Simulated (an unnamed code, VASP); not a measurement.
# Cross-check of Al32O49 (start site: O_i (8-fold void)) between VASP and the unnamed code

Wanted: the spread between two codes on one cell, functional and k mesh. The cell is taken from a series of runs on this material, whose earlier steps may have relaxed, scaled, displaced or heated it; both programs get it as it stands.

Calculated with the unnamed code; plane waves, with VASP 6.6.1 beside it; LDA.

### 1. The starting structure

The cell holds 81 atoms: 32 Al and 49 O. Its edges and angles: a = 10.183 Å, b = 10.183 Å, c = 10.183 Å, α = 55.3°, β = 55.3°, γ = 55.3°. It derives from Al2O3 (Al2O3 (R-3c)). Nearest the centre at fractional (0.495, 0.496, 0.009): O81 at 0.94 Å, Al6 at 1.91 Å, O67 at 1.94 Å, O38 at 2.02 Å, O59 at 2.03 Å, O52 at 2.06 Å, Al27 at 2.14 Å, O75 at 2.15 Å. The cell carries charge +1.

Structure file:

```xyz
81
Lattice="4.7292 2.7304 8.5945 -4.7292 2.7304 8.5945 0.0000 -5.4609 8.5945" Properties=species:S:1:pos:R:3 pbc="T T T"
Al    0.0078   -0.0141    8.3328
Al    0.0183   -0.0103   10.9874
Al    0.0141   -0.0092    1.8943
Al    0.0172    0.0058    4.5327
Al    0.0077   -2.7090   12.6616
Al   -0.0184   -2.7423   15.2821
Al   -0.0011   -2.7235    6.1789
Al   -0.0113   -2.7105    8.8177
Al   -2.3458    1.3728   12.6262
Al   -2.3718    1.3811   15.2508
Al   -2.3609    1.3598    6.1285
Al   -2.4645    1.2305    8.7018
Al   -2.4600   -1.3200   16.8509
Al   -2.3769   -1.3135   19.6281
Al   -2.3574   -1.3404   10.4903
Al   -2.3629   -1.3504   13.1174
Al    2.4149    1.3461   12.6642
Al    2.3614    1.3413   15.2714
Al    2.3517    1.3756    6.1992
Al    2.4071    1.3689    8.8133
Al    2.3815   -1.3642   16.9450
Al    2.4681   -1.2961   19.5886
Al    2.3731   -1.3650   10.4880
Al    2.3677   -1.3651   13.1302
Al   -0.0455    2.6955   16.9270
Al    0.0089    2.7251   19.5640
Al    0.3004    2.7372   10.7105
Al   -0.0011    2.7217   13.2088
Al    0.0151    0.0054   21.2236
Al   -0.0150    0.0015   23.8462
Al   -0.0047   -0.0056   14.7884
Al    0.0081   -0.0149   17.4320
O     0.9254   -1.3602    5.3506
O     1.6399    0.1185    7.5074
O    -1.6224   -0.1335    5.3644
O     0.7270    1.4854    5.3680
O    -0.7352   -1.4821    7.5126
O    -0.9558    1.2960    7.4499
O     0.9019   -4.0801    9.6513
O     1.6436   -2.5938   11.8210
O    -1.6076   -2.8142    9.6729
O     0.7301   -1.2517    9.6575
O    -0.6696   -4.1952   11.8180
O    -0.9071   -1.3509   11.8077
O    -1.4364    0.0309    9.6419
O    -0.6662    1.5031   11.8098
O    -4.0259    1.2366    9.6327
O    -1.9682    2.7899    9.6279
O    -3.0704   -0.0937   11.7883
O    -3.2599    2.7411   11.8024
O    -1.4436   -2.7241   13.9424
O    -0.7721   -1.2450   16.0855
O    -4.0074   -1.4687   13.9443
O    -1.6372    0.1248   13.9423
O    -3.1016   -2.8570   16.0521
O    -3.3110    0.0349   16.0801
O     3.2889   -0.0148    9.6495
O     4.0333    1.4756   11.8016
O     0.8442    1.2013    9.7374
O     3.1129    2.8504    9.6641
O     1.6606   -0.1097   11.8193
O     1.5768    2.7830   11.9026
O     3.2811   -2.7362   13.9488
O     4.0075   -1.2532   16.0997
O     0.7256   -1.4786   13.9688
O     3.0934    0.1030   13.9585
O     1.6188   -2.8423   16.1351
O     1.4371   -0.0167   16.1125
O     0.9259    1.3512   13.9640
O     1.5844    2.8040   16.0630
O    -1.6462    2.6264   13.9596
O     0.7167    4.2135   13.9445
O    -0.7453    1.2321   16.1040
O    -0.9254    4.0927   16.0942
O     1.0278   -1.2977   18.3126
O     1.6650    0.1351   20.4118
O    -1.6446   -0.1702   18.2549
O     0.7275    1.4748   18.2469
O    -0.6929   -1.4965   20.3797
O    -0.9098    1.3558   20.3887
O    -0.6599    2.7263    9.2714
```

### 2. The unnamed code: single point, LDA, pair 1

The unnamed code runs on its default PAW (the set named soft_2) files.

A single point takes one fixed geometry, so differences don't come from the geometry; what else differs is listed under the comparison.

input.yaml reads:

```yaml
crystal:
  checkpoint: "../qp1_M1.relax.run"
  host: checkpoint
total_charge: 1
basis:
  ecutwfc: 420
  xc_grid: 2
hamiltonian:
  xc: lda
kpoints:
  mp_grid: { grid: [2, 2, 2], shift: [0.5, 0.5, 0.5] }
magnetization:
  spin_polarized: true
  initial_magnetization: 1
  spin_locking: { lock_magnetization: hard }
scf:
  occupations: { method: fermi_dirac, width: 0.01 }
  max_iter: 80
output:
  forces: true
  eigenvalues: true
  charged_corrections:
    epsilon: [3.25, 3.25, 3.21]
    static_epsilon: [9.37, 9.37, 11.31]
    defect_position: [0.494839, 0.495925, 0.009237]
  eigenstates: { localisation: true }
  populations: true
  efg: {}
  band_densities: [{ bands: [v1, v1] }, { bands: [c1, c1] }]
  write_density: true
  write_potential: true
  volumetric_format: npy
checkpoint:
  write: "../qp1_M1.point.run"
  compress: false
  write_wavefunctions: false
  write_every: 100000
```

On the command line:

```
$ dft run input.yaml --threads 4 --pin off --max-ram 6594MiB --backend cpu --events-out ev --progress --plain --runs-dir out
```

Numbers of over 12 decimals in the logs are rounded to 6 here.

Output:

```text
crystal.checkpoint: the structure is that of <dir>, a `relax` run, at its step 12: its result, under lda at a charge of 1 e; 81 atoms read, 1 with a starting moment; this run starts in the magnetic order that was found there; no density is read with it (checkpoint.read); crystal.structure_sha256 for this input is
Engine: dft, aarch64-unknown-linux-gnu
Pseudopotentials: kind: paw
Pseudopotential: Al, paw, valence charge 3, recommended cutoff 420 eV (normal), Al.paw
Pseudopotential: O, paw, valence charge 6, recommended cutoff 420 eV (normal), O.paw
Functional definition: SPW92
  exchange = slater_x
  correlation = pw_c
Crystal: 81 atoms, lattice volume = 665.881 Å³
Basis set: ecut = 420 eV, 12965 PW (Γ), exchange–correlation on 144×144×144 points (8 copies of the dense FFT grid, shifted against one another)
Bands: 276, of which v1, the nominal top of the filled ones, is band 195 counted from 1 (194 counted from 0)
Symmetry: 1 space group operations
Space group: P1 (ITA 1), of the structure as read, at distance tolerance 8.7e-5 Å
Magnetic group: BNS 1.1 (UNI 1), of the structure as read, at distance tolerance 8.7e-5 Å
k-points: 4 of 8 (time reversal used)
Non-local potential: Al, projectors of the file, l = 0: 2, l = 1: 2, l = 2: 1
Non-local potential: O, projectors of the file, l = 0: 2, l = 1: 2, l = 2: 1
PAW form: soft (Blöchl's): semilocal exchange-correlation on the pseudo side does not see the compensation charge
PAW frozen core: Al, regenerated for the run's functional, and the local potential with it (the file was generated under x = pbe(κ = 0.804, μ = 0.219515), c = pbe(β = 0.066725))
PAW frozen core: O, regenerated for the run's functional, and the local potential with it (the file was generated under x = pbe(κ = 0.804, μ = 0.219515), c = pbe(β = 0.066725))
PAW one-centre angular grid: Al, 110 points (default); XC on 64 Gauss nodes
PAW one-centre angular grid: O, 110 points (default); XC on 64 Gauss nodes
Initial density: superposition of atomic densities (chi_scale 0.1, normalization cell, long waves kept (reshape's long-wave potential 0.22 eV rms))
Starting moments: Σ|m| = 1 μB on 1 of 81 sites
Initial wavefunctions: pseudopotential atomic-orbital guess
Functional: x = slater, c = lda
SCF iter   1: F=—  HF=-43792.808113 eV  |F-HF|=—  |Δ(HF+E_count)|=         —  Δρ=6.57e-2 (↑6.57e-2 ↓6.54e-2)  dr2=1.09e2  dr2_m=3.71e-1  M=1.000 μB ∫|m|=1.050 μB  β_m=0.30  ethr=3.10e-3  ⟨swp⟩=6.8  Hψ=10030  notcnv=0  defer=269
preconditioner: auto → Resta (q_TF=auto, 2.495 Å⁻¹)  ε∞=3.3  [insulator: Δε(μ)=0.947 eV  Ē_g=18.546 eV  σ=0.010 eV  W_gap=1.00  n_scr=174 (ndim 8)  ℏωp=28.4 eV  f_vac=0.000  D(μ)=0.00/eV (n_scr^D=0)  ε∞_Penn≈3.3]
spin=Collinear: Resta preconditioning applied to the charge; magnetization (m = ρ↑ − ρ↓) channel mixes plain (no charge-response kernel on spin).
SCF iter   2: F=—  HF=-43765.316463 eV  |F-HF|=—  |Δ(HF+E_count)|=    2.75e1  Δρ=3.20e-2 (↑3.20e-2 ↓3.15e-2)  dr2=2.65e1  dr2_m=1.93e-1  M=1.000 μB ∫|m|=1.050 μB  β_m=0.43  ethr=3.10e-3  ⟨swp⟩=3.0  Hψ=4073  notcnv=0  defer=609
SCF iter   3: F=—  HF=-43757.038894 eV  |F-HF|=—  |Δ(HF+E_count)|=    8.28e0  Δρ=1.43e-2 (↑1.36e-2 ↓1.43e-2)  dr2=2.37e0  dr2_m=6.61e-2  M=1.000 μB ∫|m|=1.056 μB  β_m=0.68  ethr=3.10e-3  ⟨swp⟩=3.0  Hψ=3583  notcnv=0  defer=613
SCF iter   4: F=—  HF=-43756.291079 eV  |F-HF|=—  |Δ(HF+E_count)|=   7.48e-1  Δρ=4.73e-3 (↑2.62e-3 ↓4.73e-3)  dr2=3.11e-1  dr2_m=1.21e-2  M=1.000 μB ∫|m|=1.063 μB  β_m=0.59  ethr=6.08e-4  ⟨swp⟩=2.9  Hψ=4146  notcnv=0  defer=613
SCF iter   5: F=—  HF=-43756.230415 eV  |F-HF|=—  |Δ(HF+E_count)|=   6.07e-2  Δρ=9.09e-4 (↑9.05e-4 ↓9.09e-4)  dr2=1.31e-2  dr2_m=5.74e-4  M=1.000 μB ∫|m|=1.063 μB  β_m=0.62  ethr=7.99e-5  ⟨swp⟩=3.4  Hψ=3236  notcnv=0  defer=613
SCF iter   6: F=—  HF=-43756.229397 eV  |F-HF|=—  |Δ(HF+E_count)|=   1.02e-3  Δρ=4.56e-4 (↑3.29e-4 ↓4.56e-4)  dr2=2.55e-3  dr2_m=1.75e-4  M=1.000 μB ∫|m|=1.064 μB  β_m=0.64  ethr=3.38e-6  ⟨swp⟩=2.0  Hψ=4138  notcnv=0  defer=614
SCF iter   7: F=—  HF=-43756.229221 eV  |F-HF|=—  |Δ(HF+E_count)|=   1.76e-4  Δρ=1.69e-4 (↑1.65e-4 ↓1.69e-4)  dr2=4.89e-4  dr2_m=1.68e-5  M=1.000 μB ∫|m|=1.065 μB  β_m=0.64  ethr=6.55e-7  ⟨swp⟩=2.0  Hψ=3162  notcnv=0  defer=614
SCF iter   8: F=—  HF=-43756.229193 eV  |F-HF|=—  |Δ(HF+E_count)|=   2.80e-5  Δρ=6.06e-5 (↑4.22e-5 ↓6.06e-5)  dr2=5.44e-5  dr2_m=1.93e-6  M=1.000 μB ∫|m|=1.065 μB  β_m=0.62  ethr=1.26e-7  ⟨swp⟩=2.0  Hψ=3158  notcnv=0  defer=614
SCF iter   9: F=—  HF=-43756.229684 eV  |F-HF|=—  |Δ(HF+E_count)|=   4.92e-4  Δρ=2.24e-5 (↑1.76e-5 ↓2.24e-5)  dr2=8.58e-6  dr2_m=2.64e-7  M=1.000 μB ∫|m|=1.065 μB  β_m=0.67  ethr=1.40e-8  ⟨swp⟩=2.1  Hψ=3082  notcnv=0  defer=614
[...]
k-point 2 ↑: bands = [... 191 lower, 7.6204, 7.6651, 7.8333, 7.9508, 13.8866, 15.4169, 15.9125, 16.2960, ... 77 higher]
  k-point 3 ↓: bands = [... 191 lower, 7.6607, 7.6925, 7.9990, 8.5677, 14.2240, 15.4429, 15.9113, 16.3178, ... 77 higher]
--- Löwdin populations: 81 sites ---
  site symbol       q [e]    m [muB]
     0     Al      1.7277    -0.0016
     1     Al      1.7328    -0.0016
     2     Al      1.7351    -0.0006
     3     Al      1.7284    -0.0001
     4      O      6.7722     0.0003
     5      O      6.7709     0.0004
     6      O      6.7722     0.0023
     7      O      6.7719     0.0012
     8      O      6.7723     0.0006
     9      O      6.7595     0.0220
    10     Al      1.7297    -0.0001
    11     Al      1.7367    -0.0019
    12     Al      1.7263    -0.0000
    13     Al      1.7320     0.0004
    14      O      6.7604     0.0270
    15      O      6.7748     0.0005
    16      O      6.7674     0.0158
    17      O      6.7670     0.0079
    18      O      6.7751     0.0010
    19      O      6.7708     0.0007
    20     Al      1.7307     0.0001
    21     Al      1.7291    -0.0001
    22     Al      1.7250    -0.0003
    23     Al      1.7265    -0.0002
[...]
73     Al      1.7345    -0.0019
    74      O      6.7411     0.0758
    75      O      6.7698     0.0032
    76      O      6.7643     0.0019
    77      O      6.7692     0.0024
    78      O      6.7621    -0.0004
    79      O      6.7698     0.0005
    80      O      6.1595     0.4554
  spilling = 0.008090 (of n_electrons = 389.000000)
--- Band densities, each state counted as filled ---
  window                                       electrons  max residual (eV)  cut levels
  bands: [v1, v1]                    1.000000 + 1.000000             2.8e-4           0
  bands: [c1, c1]                    1.000000 + 1.000000             2.6e-4           0
```

Elapsed: 2.4 min, on 4 threads of Arm Neoverse V2, shared host; peak memory 3.8 GiB.

The column dr2 measures how far the density is from self-consistency, as an energy; F and HF (Harris–Foulkes) agree once it is small.

### 3. VASP: single point, LDA, pair 1

The same cell, functional (in two slightly different forms), mesh and smearing now go to VASP, with its own data sets.

Lines of VASP's logs that name or quote its potential files are left out.

INCAR reads:

```
SYSTEM = Al32O49
PREC = Accurate
ENCUT = 520
EDIFF = 1E-06
NELM = 200
ISMEAR = -1
SIGMA = 0.01
LREAL = Auto
ALGO = Normal
GGA = PW92
NELECT = 389
NBANDS = 256
ISPIN = 2
MAGMOM = -0 -0 -0 0 -0 -0 0 0 0 -0 0 0 0 0 -0 0 0 -0 -0 0 -0 0 0 0 0 0 -0 -0 -0 -0 0 -0 0 0 0 0 0 0.02 0.02 0 0.01 0.01 0 0 -0 -0 0.01 0.09 0 0 0 0.04 0 0 0 0 0.01 0 0.15 0 0.01 -0 0 0 0 0 0 -0 0 0 0 0 0 0 0.07 0 0 0 -0 0 0.31
LORBIT = 11
LWAVE = .FALSE.
LCHARG = .FALSE.
ISIF = 2
ISYM = 0
NUPDOWN = 1
LASPH = .TRUE.
GGA_COMPAT = .FALSE.
KPAR = 4
```

POSCAR reads:

```
Al32O49
1.0
    4.7292416370      2.7304289322      8.5945414229
   -4.7292416370      2.7304289322      8.5945414229
    0.0000000000     -5.4608578644      8.5945414229
Al O
32 49
Direct
    0.3231406775      0.3214926452      0.3249067991
    0.4274470662      0.4235694510      0.4273946104
    0.0743959605      0.0714150505      0.0745963327
    0.1779672646      0.1743338672      0.1750873169
    0.3265274623      0.3248944142      0.8217938569
    0.4233696660      0.4272628219      0.9274841147
    0.0732926075      0.0735179520      0.5721273853
    0.1753450371      0.1777310878      0.6728922897
    0.3254807611      0.8215085954      0.3221045570
    0.4250312136      0.9265561526      0.4228876629
    0.0710820926      0.5703029300      0.0716824705
    0.1520456515      0.6731654738      0.1872676016
    0.3128882518      0.8330598142      0.8146976332
    0.4297844406      0.9323897402      0.9216097215
    0.0758041011      0.5742731450      0.5705034844
    0.1765048079      0.6761388569      0.6736086741
    0.8286566180      0.3180211232      0.3268392833
    0.9238218593      0.4244979679      0.4285470526
    0.5730343284      0.0757609376      0.0725037458
    0.6798630626      0.1708881077      0.1746991206
    0.8257163271      0.3221425032      0.8237369762
    0.9415496378      0.4196773196      0.9179586838
    0.5743471588      0.0725581165      0.5734088476
    0.6762428247      0.1756018763      0.6758977961
    0.8162294932      0.8258444782      0.3274294210
    0.9260580356      0.9241812115      0.4260949732
    0.6142327303      0.5507212567      0.0812451739
    0.6783127383      0.6785395230      0.1800324868
    0.8250666111      0.8218813502      0.8224786210
    0.9233666993      0.9265292156      0.9246823484
    0.5727215267      0.5737130849      0.5742403327
    0.6760340599      0.6743192338      0.6779116080
    0.2223302213      0.0266563868      0.3735661407
    0.4717779622      0.1250274718      0.2766993435
    0.0283768290      0.3714353058      0.2243496095
    0.3757268879      0.2220031605      0.0268521572
    0.1231735967      0.2786386637      0.4723058330
    0.2669955615      0.4690941140      0.1307245918
    0.2206216869      0.0299083967      0.8724251671
    0.4739097860      0.1263753340      0.7751204743
    0.0334096328      0.3733439602      0.7187144033
    0.3753449318      0.2209662306      0.5273668843
    0.1314890733      0.2730664764      0.9705033868
    0.2795865567      0.4713965908      0.6228794375
    0.2239791223      0.5277037533      0.3701765735
    0.4793435426      0.6202213113      0.2745358485
    0.0234379847      0.8747217628      0.2226314034
    0.3356243994      0.7517983524      0.0328141473
    0.1268631120      0.7760920548      0.4686431969
    0.2804109367      0.9697182510      0.1231183337
    0.2218378681      0.5270941005      0.8733071338
    0.4662400667      0.6294950785      0.7758586920
    0.0274916907      0.8748521127      0.7201196847
    0.3752669335      0.7214497599      0.5255079836
    0.1202576075      0.7760961725      0.9713587243
    0.2757350885      0.9758444615      0.6193912622
    0.7210600691      0.0256281575      0.3760551766
    0.9742069960      0.1213694093      0.2775773126
    0.5402460379      0.3617315277      0.2310006793
    0.8779189196      0.2196911055      0.0268358843
    0.6272794434      0.2761430577      0.4717928550
    0.7982192689      0.4647998480      0.1218858976
    0.7208700814      0.0270748163      0.8750372638
    0.9716111276      0.1242292617      0.7774096287
    0.5282267129      0.3748044668      0.7222798039
    0.8747038457      0.2206118049      0.5288017724
    0.6234411177      0.2811374187      0.9727834461
    0.7758261443      0.4719605267      0.6269484352
    0.7219543346      0.5261682105      0.3766310273
    0.9616598370      0.6266365898      0.2806787869
    0.5276881635      0.8757733301      0.2207797429
    0.8737961095      0.7222425532      0.0264411911
    0.6209924686      0.7785871230      0.4741705765
    0.7761878703      0.9718547150      0.1245672031
    0.7396958662      0.5223668946      0.8686662006
    0.9759373553      0.6238685577      0.7751717971
    0.5237404243      0.8714976997      0.7287774424
    0.8746311217      0.7207998555      0.5276469308
    0.6258124269      0.7723243698      0.9731014833
    0.7773286403      0.9697029709      0.6252487982
    0.4562340368      0.5957704251      0.0267498359
```

KPOINTS reads:

```
Points of the shifted mesh
8
Reciprocal
 0.2500000000  0.2500000000  0.2500000000 1
 0.2500000000  0.2500000000  0.7500000000 1
 0.2500000000  0.7500000000  0.2500000000 1
 0.2500000000  0.7500000000  0.7500000000 1
 0.7500000000  0.2500000000  0.2500000000 1
 0.7500000000  0.2500000000  0.7500000000 1
 0.7500000000  0.7500000000  0.2500000000 1
 0.7500000000  0.7500000000  0.7500000000 1
```

PAW data sets: Al and O (LDA family, release 64).

On the command line:

```
$ mpirun -np 8 vasp_std
```

Output:

```text
[banner, memory and clock lines left out]
running    8 mpi-ranks, on    1 nodes
[...]
|                                                                             |
|           W    W    AA    RRRRR   N    N  II  N    N   GGGG   !!!           |
|           W    W   A  A   R    R  NN   N  II  NN   N  G    G  !!!           |
|           W    W  A    A  R    R  N N  N  II  N N  N  G       !!!           |
|           W WW W  AAAAAA  RRRRR   N  N N  II  N  N N  G  GGG   !            |
|           WW  WW  A    A  R   R   N   NN  II  N   NN  G    G                |
|           W    W  A    A  R    R  N    N  II  N    N   GGGG   !!!           |
|                                                                             |
|     For optimal performance we recommend to set                             |
|       NCORE = 2 up to number-of-cores-per-socket                            |
|     NCORE specifies how many cores store one orbital (NPAR=cpu/NCORE).      |
|     This setting can greatly improve the performance of VASP for DFT.       |
[...]
DAV:   5    -0.741813898182E+03   -0.19164E-01   -0.19146E-01  9752   0.944E-01BRMIX: very serious problems
 the old and the new charge density differ
 old charge density:   390.00000 new  389.00000
BRMIX: very serious problems
 the old and the new charge density differ
 old charge density:   390.00000 new  389.00000
BRMIX: very serious problems
 the old and the new charge density differ
 old charge density:   390.00000 new  389.00000
BRMIX: very serious problems
 the old and the new charge density differ
 old charge density:   390.00000 new  389.00000
    0.505E+01
DAV:   6    -0.675623765729E+03    0.66190E+02   -0.26589E+02  9344   0.321E+01    0.185E+01
DAV:   7    -0.674803319125E+03    0.82045E+00   -0.83996E+00  9704   0.584E+00    0.970E+00
DAV:   8    -0.674181301630E+03    0.62202E+00   -0.12803E+00  9520   0.303E+00    0.375E+00
DAV:   9    -0.674026548430E+03    0.15475E+00   -0.27697E-01 10408   0.179E+00    0.171E+00
[...]
DAV:  14    -0.674022062151E+03    0.91646E-06   -0.18443E-04  9696   0.383E-02    0.402E-02
DAV:  15    -0.674022063665E+03   -0.15138E-05   -0.26661E-05  9992   0.150E-02    0.140E-02
DAV:  16    -0.674022062917E+03    0.74751E-06   -0.73206E-06  9472   0.714E-03
   1 F= -.67402206E+03 E0= -.67402206E+03  d E =-.422924E-11  mag=     1.0000
```

Parts of OUTCAR (step 3):

```text
  FREE ENERGIE OF THE ION-ELECTRON SYSTEM (eV)
  ---------------------------------------------------
  free  energy   TOTEN  =      -674.0220629175 eV

  energy  without entropy=     -674.0220629175  energy(sigma->0) =     -674.02206292

 magnetization (x)
# of ion       s       p       d       tot
------------------------------------------
    1        0.000  -0.000   0.000  -0.000
    2       -0.000  -0.000   0.000  -0.001
    3       -0.000  -0.000   0.000  -0.000
    4       -0.000  -0.000   0.000  -0.000
    5       -0.000  -0.000   0.000  -0.000
    6       -0.000  -0.000   0.000  -0.000
    7       -0.000   0.000   0.000   0.000
    8        0.000   0.001   0.000   0.001
    9        0.000   0.000   0.000   0.000
   10       -0.000  -0.000   0.000  -0.000
   11       -0.000   0.000   0.000  -0.000
   12        0.001   0.001   0.000   0.002
   13        0.000   0.001   0.000   0.001
[...]
--------------------------------------------------
tot          0.012   0.852   0.000   0.864
```

The cell is charged against a uniform background.

The run ends at a pressure of 1.37 GPa, with forces up to 0.42 eV/Å.

[end of part 1 of 2]

[Lines on the potential files, build, host, timing and source positions are cut from VASP's logs without a mark.]

[Logs are printed without paths, hosts, clocks, repeated set-up lines and the standing remarks that a program may print on its own settings, such as how far it seeks lower states.]

[Hosts, paths, dates, database ids (printed as entryN), source tags and the programs' standing remarks are cut or masked in the printed files.]

[VASP runs that did not converge can be left out without a line of their own.]
